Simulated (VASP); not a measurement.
# VASP 6.6.1 run: KCaF3

INCAR

```
NELM = 53
LREAL = .FALSE.
ENCUT = 520
ISYM = 0
SIGMA = 0.02
LASPH = .TRUE.
GGA = RP
EDIFF = 1E-7
LWAVE = .FALSE.
ISIF = 2
ISMEAR = -1
PREC = Accurate
NBANDS = 22
NSW = 0
LCHARG = .FALSE.
IBRION = -1
```

KPOINTS

```
KPOINTS created by Atomic Simulation Environment
0
Gamma
4 4 4
0 0 0
```

POSCAR

```
K  Ca F
 1.0000000000000000
     4.2036137895000003    0.0000000000000000    0.0000000000000000
     0.0000000000000000    4.4160245713000004    0.0000000000000000
     0.0000000000000000    0.0000000000000000    4.4160245713000004
 K   Ca  F
   1   1   3
Cartesian
  2.1018068947500002  2.2080122856499997  2.2080122856499997
  0.0000000000000000  0.0000000000000000  0.0000000000000000
  0.0000000000000000  2.2080122856499997  0.0000000000000000
  0.0000000000000000  0.0000000000000000  2.2080122856499997
  2.1018068947500002  0.0000000000000000  0.0000000000000000
```

The recommended PBE PAW datasets give the neutral cell 40 valence electrons.

Command

```
mpirun -np 1 vasp_std
```

OSZICAR

```
N       E                     dE             d eps       ncg     rms          rms(c)
DAV:   1     0.420650539041E+03    0.42065E+03   -0.22341E+04  1584   0.180E+03
DAV:   2    -0.607035849968E+00   -0.42126E+03   -0.41591E+03  2068   0.478E+02
DAV:   3    -0.252437851654E+02   -0.24637E+02   -0.24625E+02  1760   0.128E+02
DAV:   4    -0.270489119169E+02   -0.18051E+01   -0.18047E+01  3082   0.215E+01
DAV:   5    -0.270574868301E+02   -0.85749E-02   -0.85747E-02  2022   0.180E+00    0.103E+01
DAV:   6    -0.242623943154E+02    0.27951E+01   -0.14339E+01  1680   0.245E+01    0.386E+00
DAV:   7    -0.241930351570E+02    0.69359E-01   -0.61235E-01  2560   0.605E+00    0.234E+00
DAV:   8    -0.241597741201E+02    0.33261E-01   -0.24017E-01  2054   0.518E+00    0.413E-01
DAV:   9    -0.241627370427E+02   -0.29629E-02   -0.42918E-02  2116   0.164E+00    0.215E-01
DAV:  10    -0.241644036563E+02   -0.16666E-02   -0.42686E-03  2274   0.593E-01    0.771E-02
DAV:  11    -0.241644640699E+02   -0.60414E-04   -0.40497E-04  2120   0.209E-01    0.412E-02
DAV:  12    -0.241645010010E+02   -0.36931E-04   -0.98792E-05  2224   0.834E-02    0.574E-03
DAV:  13    -0.241645021566E+02   -0.11556E-05   -0.53356E-06  2570   0.158E-02    0.423E-03
DAV:  14    -0.241645022044E+02   -0.47787E-07   -0.13481E-06  1752   0.107E-02    0.789E-04
DAV:  15    -0.241645021990E+02    0.53492E-08   -0.17312E-07  1562   0.357E-03
   1 F= -.24164502E+02 E0= -.24164502E+02  d E =-.311404E-13
```

From OUTCAR

```
k-points           NKPTS =     36   k-points in BZ     NKDIM =     36   number of bands    NBANDS=     22

   NELECT =      40.0000    total number of electrons

   dimension x,y,z NGX =    32 NGY =   36 NGZ =   36
   dimension x,y,z NGXF=    64 NGYF=   72 NGZF=   72

  energy-cutoff  :      520.00
  volume of cell :       81.98
      direct lattice vectors                 reciprocal lattice vectors
     4.203613790  0.000000000  0.000000000     0.237890551  0.000000000  0.000000000
     0.000000000  4.416024571  0.000000000     0.000000000  0.226448015  0.000000000
     0.000000000  0.000000000  4.416024571     0.000000000  0.000000000  0.226448015

 k-points in reciprocal lattice and weights: KPOINTS created by Atomic Simulation Env
   0.00000000  0.00000000  0.00000000       0.016
   0.25000000  0.00000000  0.00000000       0.031
   0.50000000  0.00000000  0.00000000       0.016
   0.00000000  0.25000000  0.00000000       0.031
   0.00000000  0.00000000  0.25000000       0.031
   0.25000000  0.25000000  0.00000000       0.031
   0.25000000  0.00000000  0.25000000       0.031
   0.25000000 -0.25000000  0.00000000       0.031
   ...

 E-fermi :  -1.4753

 k-point     1 :       0.0000    0.0000    0.0000
  band No.  band energies     occupation
      1     -37.1518      2.00000
      2     -28.7316      2.00000
      3     -21.5852      2.00000
      4     -21.3364      2.00000
      5     -21.2785      2.00000
      6     -18.3749      2.00000
      7     -18.2853      2.00000
      8     -18.2853      2.00000
      9     -12.1496      2.00000
     10     -12.1496      2.00000
     11     -12.1293      2.00000
     12      -2.9815      2.00000
     13      -2.9815      2.00000
     14      -2.7865      2.00000
     15      -2.5157      2.00000
     16      -2.5157      2.00000
     17      -2.4079      2.00000
     18      -2.1711      2.00000
     19      -2.1711      2.00000
     20      -2.1255      2.00000
     21       4.8222      0.00000
     22       7.1611      0.00000

 k-point     2 :       0.2500    0.0000    0.0000
  band No.  band energies     occupation
      1     -37.1450      2.00000
      2     -28.7281      2.00000
      3     -21.9624      2.00000
      4     -21.3502      2.00000
      5     -21.2763      2.00000
      6     -18.2798      2.00000
      7     -18.2798      2.00000
      8     -17.7449      2.00000
      9     -12.1512      2.00000
     10     -12.1425      2.00000
     11     -12.1425      2.00000
     12      -3.1894      2.00000
     13      -2.9774      2.00000
     14      -2.9774      2.00000
     15      -2.6525      2.00000
     16      -2.6400      2.00000
     17      -2.6400      2.00000
     18      -2.4981      2.00000
     19      -2.2064      2.00000
     20      -2.2064      2.00000
     21       5.6414      0.00000
     22       7.3819      0.00000

 ...

  Total        7.0572510      3.4537402      3.4537470      0.0000003     -0.0000018      0.0000002
  in kB      137.9305213     67.5016641     67.5017973      0.0000058     -0.0000358      0.0000038
  external PRESSURE =      90.9779942 kB  Pullay stress =       0.0000000 kB

 POSITION                                       TOTAL-FORCE (eV/Angst)
 -----------------------------------------------------------------------------------
      2.10181      2.20801      2.20801         0.000001     -0.000000     -0.000001
      0.00000      0.00000      0.00000         0.000000      0.000000      0.000001
      0.00000      2.20801      0.00000        -0.000000     -0.000000     -0.000000
      0.00000      0.00000      2.20801        -0.000000     -0.000000      0.000000
      2.10181      0.00000      0.00000        -0.000001      0.000000     -0.000000
 -----------------------------------------------------------------------------------
    total drift:                                0.000003      0.000001     -0.000002

  FREE ENERGIE OF THE ION-ELECTRON SYSTEM (eV)
  ---------------------------------------------------
  free  energy   TOTEN  =       -24.1645021990 eV

  energy  without entropy=      -24.1645021990  energy(sigma->0) =      -24.16450220
```

It converged. Results: gap between bands v and c on the k mesh 6.88 eV; least direct gap on the k mesh 6.95 eV; pressure 9.1 GPa. Band v is the last that the valence electrons fill when counted band by band, and c is the next.

On sound settings PBE gives a gap of 6.55 eV on its mesh and a pressure of 5.9 GPa for the intended cell.

The run took about 58 s on one core of a shared host (Intel Xeon Platinum 8488C) and held 0.22 GiB at most.
